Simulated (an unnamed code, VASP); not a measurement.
## Sb2Ru: VASP beside the unnamed code

Aim: how closely do two programs agree when they are given the same cell, functional and k mesh? The cell is taken from a series of runs on this material, whose earlier steps may have relaxed, scaled, displaced or heated it; both programs get it as it stands.

Program: the unnamed code. Level of theory: plane waves, with VASP 6.6.1 beside it; HSE06, spin-orbit coupling. Results are calculated unless marked as measured.

## (1) The starting structure

It takes space group Pnnm (No. 58, orthorhombic). The conventional cell has a = 5.951 Å, b = 6.674 Å, c = 3.179 Å, α = 90.00°, β = 90.00°, γ = 90.00°. Sb has 3 Ru at 2.63 to 2.65 Å and 1 Sb at 2.86 Å nearest. Nearest to Ru lie 6 Sb at 2.63 to 2.65 Å. Farther neighbours are not listed.

Structure file:

```cif
data_structure
_symmetry_space_group_name_H-M 'P 1'
_symmetry_Int_Tables_number 1
_cell_length_a 5.9514
_cell_length_b 6.6743
_cell_length_c 3.1790
_cell_angle_alpha 90.000
_cell_angle_beta 90.000
_cell_angle_gamma 90.000
_cell_volume 126.27
loop_
_atom_site_label
_atom_site_type_symbol
_atom_site_fract_x
_atom_site_fract_y
_atom_site_fract_z
_atom_site_occupancy
Sb1 Sb 0.18120 0.35900 0.00000 1
Sb2 Sb 0.81880 0.64100 0.00000 1
Sb3 Sb 0.68120 0.14100 0.50000 1
Sb4 Sb 0.31880 0.85900 0.50000 1
Ru5 Ru 0.00000 0.00000 0.00000 1
Ru6 Ru 0.50000 0.50000 0.50000 1
```

## (2) VASP: single point, HSE06, spin-orbit coupling

With cell and atoms fixed, the geometry can't cause a difference; cores, projectors, grids and the points listed under the comparison can.

Lines of VASP's logs that name or quote its potential files are left out.

The run reads the wave functions of an earlier VASP run, which isn't shown here.

Input file INCAR:

```
SYSTEM = Sb2Ru
PREC = Accurate
ENCUT = 400
EDIFF = 1E-06
NELM = 100
ISMEAR = -1
SIGMA = 0.02
LREAL = .FALSE.
ALGO = Normal
LHFCALC = .TRUE.
AEXX = 0.25
GGA = PE
HFSCREEN = 0.208
LASPH = .TRUE.
LNONCOLLINEAR = .TRUE.
MAGMOM = 0 0 0 0 0 0 0 0 0 0 0 0 0 0 0 0 0 0
NBANDS = 60
GGA_COMPAT = .FALSE.
LSORBIT = .TRUE.
LMAXMIX = 4
PRECFOCK = Fast
LORBIT = 11
LWAVE = .FALSE.
LCHARG = .FALSE.
KPAR = 4
NCORE = 4
ISIF = 2
```

Input file POSCAR:

```
Sb2Ru
1.0
    5.9514000000      0.0000000000      0.0000000000
    0.0000000000      6.6743000000      0.0000000000
    0.0000000000      0.0000000000      3.1790000000
Sb Ru
4 2
Direct
    0.1812000000      0.3590000000      0.0000000000
    0.8188000000      0.6410000000      0.0000000000
    0.6812000000      0.1410000000      0.5000000000
    0.3188000000      0.8590000000      0.5000000000
    0.0000000000      0.0000000000      0.0000000000
    0.5000000000      0.5000000000      0.5000000000
```

Input file KPOINTS:

```
Automatic mesh
0
Gamma
4 2 4
0 0 0
```

The projector-augmented-wave data sets are Sb and Ru_pv (PBE family, release 64).

Started as:

```bash
mpirun -np 16 vasp_ncl
```

Numbers of over 12 decimals in the logs are rounded to 6 here.

The log of the run:

```text
[banner, memory and clock lines left out]
running   16 mpi-ranks, on    1 nodes
 distrk:  each k-point on    4 cores,    4 groups
 distr:  one band on    4 cores,    1 groups

 POSCAR found type information on POSCAR SbRu
 POSCAR found :  2 types and       6 ions
 LDA part: xc-table for (Slater+PW92), standard interpolation
 found WAVECAR, reading the header
 POSCAR, INCAR and KPOINTS ok, starting setup
 FFT: planning ... GRIDC
 FFT: planning ... GRID_SOFT
 FFT: planning ... GRID
 reading WAVECAR
 the WAVECAR file was read successfully
 initial charge from wavefunction
 entering main loop
       N       E                     dE             d eps       ncg     rms          rms(c)
DAV:   1    -0.451443267498E+02   -0.45144E+02   -0.71695E+00  2160   0.140E+01    0.342E+01
DAV:   2    -0.452023459195E+02   -0.58019E-01   -0.17354E-01  2300   0.290E+00    0.220E+01
DAV:   3    -0.451975715028E+02    0.47744E-02   -0.14058E-02  2440   0.768E-01    0.138E+01
DAV:   4    -0.451955995462E+02    0.19720E-02   -0.28016E-03  2352   0.330E-01    0.829E+00
DAV:   5    -0.451951491246E+02    0.45042E-03   -0.70841E-04  2348   0.152E-01    0.496E+00
DAV:   6    -0.451951315037E+02    0.17621E-04   -0.18417E-04  2536   0.754E-02    0.296E+00
DAV:   7    -0.451952001226E+02   -0.68619E-04   -0.47905E-05  2356   0.387E-02    0.176E+00
DAV:   8    -0.451952642663E+02   -0.64144E-04   -0.13667E-05  2244   0.211E-02    0.105E+00
DAV:   9    -0.451953114649E+02   -0.47199E-04   -0.41829E-06  2208   0.126E-02    0.629E-01
DAV:  10    -0.451953418625E+02   -0.30398E-04   -0.12373E-06  1568   0.760E-03    0.376E-01
DAV:  11    -0.451953612110E+02   -0.19348E-04   -0.62590E-07  1224   0.525E-03    0.225E-01
DAV:  12    -0.451953729591E+02   -0.11748E-04   -0.24060E-07  1152   0.341E-03    0.134E-01
DAV:  13    -0.451953800468E+02   -0.70878E-05   -0.93967E-08  1120   0.231E-03    0.802E-02
DAV:  14    -0.451953843174E+02   -0.42706E-05   -0.44314E-08  1120   0.158E-03    0.480E-02
DAV:  15    -0.451953868700E+02   -0.25526E-05   -0.20999E-08  1120   0.111E-03    0.287E-02
DAV:  16    -0.451953883947E+02   -0.15247E-05   -0.91356E-09  1116   0.782E-04    0.171E-02
DAV:  17    -0.451953893019E+02   -0.90725E-06   -0.43372E-09  1112   0.568E-04
   1 F= -.45195389E+02 E0= -.45195389E+02  d E =-.107061E-06  mag=     0.0000    -0.0000     0.0000
```

OUTCAR, selected parts (step 2):

```text
ion  position               nearest neighbor table
   1  0.181  0.359  0.000-   5 2.63   6 2.65   6 2.65   2 2.86   3 3.67   3 3.67   3 3.67   3 3.67

  LATTYP: Found a simple orthorhombic cell.
 ALAT       =     3.1790000000
 B/A-ratio  =     1.8720981441
 C/A-ratio  =     2.0994966971

 Subroutine GETGRP returns: Found  8 space group operations
 (whereof  4 operations were pure point group operations)

The static configuration has the point symmetry C_2h.
 The point group associated with its full space group is D_2h.

 Found     18 irreducible k-points:

   k-points           NKPTS =     18   k-points in BZ     NKDIM =     32   number of bands    NBANDS=     60

   dimension x,y,z NGX =    40 NGY =   48 NGZ =   24
   dimension x,y,z NGXF=    80 NGYF=   96 NGZF=   48

   ENCUT  =  400.0 eV  29.40 Ry    5.42 a.u.   9.71 10.88  5.18*2*pi/ulx,y,z

   NELECT =      48.0000    total number of electrons

 k-points in reciprocal lattice and weights: Automatic mesh
   0.00000000  0.00000000  0.00000000       0.031
   0.25000000  0.00000000  0.00000000       0.062
   0.50000000  0.00000000  0.00000000       0.031
   0.00000000  0.50000000  0.00000000       0.031
   0.25000000  0.50000000  0.00000000       0.062
   0.50000000  0.50000000  0.00000000       0.031
   0.00000000  0.00000000  0.25000000       0.062
   0.25000000  0.00000000  0.25000000       0.125
   0.50000000  0.00000000  0.25000000       0.062
[...]
0.25000000  0.50000000  0.50000000       0.062
   0.50000000  0.50000000  0.50000000       0.031

  exchange ACFDT corr.  =         0.00000000  see jH, gK, PRB 81, 115126

 average (electrostatic) potential at core
       1 -79.1050       2 -79.1050       3 -79.1050       4 -79.1050       5 -63.8547
       6 -63.8547

 E-fermi :   9.4812

 k-point     1 :       0.0000    0.0000    0.0000
  band No.  band energies     occupation
    ...
     44       7.9385      1.00000
     45       8.0396      1.00000
     46       8.0396      1.00000
     47       8.3338      1.00000
     48       8.3338      1.00000
     49      11.5720      0.00000
     50      11.5720      0.00000
     51      12.2729      0.00000
     52      12.2729      0.00000
     53      13.1778      0.00000
    ...

 k-point     2 :       0.2500    0.0000    0.0000
  band No.  band energies     occupation
    ...
     44       7.9548      1.00000
     45       8.1751      1.00000
     46       8.1751      1.00000
     47       8.4557      1.00000
     48       8.4557      1.00000
     49      11.8380      0.00000
     50      11.8380      0.00000
     51      12.8130      0.00000
     52      12.8130      0.00000
     53      12.9084      0.00000
    ...

 k-point     3 :       0.5000    0.0000    0.0000
  band No.  band energies     occupation
    ...
     44       7.8870      1.00000
     45       8.2889      1.00000
     46       8.2889      1.00000
     47       8.2889      1.00000
     48       8.2889      1.00000
     49      12.6962      0.00000
     50      12.6962      0.00000
     51      12.6962      0.00000
     52      12.6962      0.00000
     53      13.9044      0.00000
    ...

  Total       -2.5620646     -1.3544863     -0.2590991      0.0000000      0.0000000      0.0000000
  in kB      -32.5076263    -17.1858023     -3.2874645      0.0000000      0.0000000      0.0000000
  external PRESSURE =     -17.6602977 kB  Pullay stress =       0.0000000 kB

  energy-cutoff  :      400.00
  volume of cell :      126.27
      direct lattice vectors                 reciprocal lattice vectors
     5.951400000  0.000000000  0.000000000     0.168027691  0.000000000  0.000000000
     0.000000000  6.674300000  0.000000000     0.000000000  0.149828446  0.000000000
     0.000000000  0.000000000  3.179000000     0.000000000  0.000000000  0.314564328

 POSITION                                       TOTAL-FORCE (eV/Angst)
 -----------------------------------------------------------------------------------
      1.07839      2.39607      0.00000         0.042987      0.064235      0.000000
      4.87301      4.27823      0.00000        -0.042987     -0.064235     -0.000000
      4.05409      0.94108      1.58950         0.042987     -0.064235      0.000000
      1.89731      5.73322      1.58950        -0.042987      0.064235     -0.000000
      0.00000      0.00000      0.00000         0.000000      0.000000      0.000000
      2.97570      3.33715      1.58950         0.000000      0.000000      0.000000
 -----------------------------------------------------------------------------------
    total drift:                                0.000002     -0.000003     -0.000001

  FREE ENERGIE OF THE ION-ELECTRON SYSTEM (eV)
  ---------------------------------------------------
  free  energy   TOTEN  =       -45.1953893019 eV

  energy  without entropy=      -45.1953891949  energy(sigma->0) =      -45.19538925

 Spin-Orbit-Coupling matrix elements
 Ion:    1  E_soc:     -0.1162251
 Ion:    2  E_soc:     -0.1162251
 Ion:    3  E_soc:     -0.1162251
 Ion:    4  E_soc:     -0.1162251
 Ion:    5  E_soc:     -0.2754942
 Ion:    6  E_soc:     -0.2754942

 total charge
# of ion       s       p       d       tot
------------------------------------------
    1        1.156   1.413   0.075   2.645
    2        1.156   1.413   0.075   2.645
    3        1.156   1.413   0.075   2.645
    4        1.156   1.413   0.075   2.645
    5        0.307   6.273   6.155  12.735
    6        0.307   6.273   6.155  12.735
--------------------------------------------------
tot          5.238  18.200  12.611  36.049

 magnetization (x)
# of ion       s       p       d       tot
------------------------------------------
    1        0.000   0.000   0.000   0.000
    2        0.000   0.000   0.000   0.000
    3        0.000   0.000   0.000   0.000
    4        0.000   0.000   0.000   0.000
    5        0.000   0.000   0.000   0.000
    6        0.000   0.000   0.000   0.000
--------------------------------------------------
tot          0.000   0.000   0.000   0.000

 magnetization (y)
# of ion       s       p       d       tot
------------------------------------------
    1        0.000   0.000   0.000   0.000
    2        0.000   0.000   0.000   0.000
    3        0.000   0.000   0.000   0.000
    4        0.000   0.000   0.000   0.000
    5        0.000   0.000   0.000   0.000
    6        0.000   0.000   0.000   0.000
--------------------------------------------------
tot          0.000   0.000   0.000   0.000

 magnetization (z)
# of ion       s       p       d       tot
------------------------------------------
    1        0.000  -0.000   0.000   0.000
    2        0.000  -0.000   0.000   0.000
    3       -0.000   0.000  -0.000  -0.000
    4       -0.000   0.000  -0.000  -0.000
    5       -0.000  -0.000   0.000   0.000
    6        0.000   0.000  -0.000  -0.000
--------------------------------------------------
tot          0.000   0.000   0.000   0.000

[... 3 further parts left out ...]
```

The k-mesh is coarse for exact exchange; levels may shift by about 0.1 eV on a finer one.

[end of part 1 of 2]

[Lines on the potential files, build, host, timing and source positions are cut from VASP's logs without a mark.]

[Logs are printed without paths, hosts, clocks, repeated set-up lines and the standing remarks that a program may print on its own settings, such as how far it seeks lower states.]

[Hosts, paths, dates, database ids (printed as entryN), source tags and the programs' standing remarks are cut or masked in the printed files.]

[VASP runs that did not converge can be left out without a line of their own.]
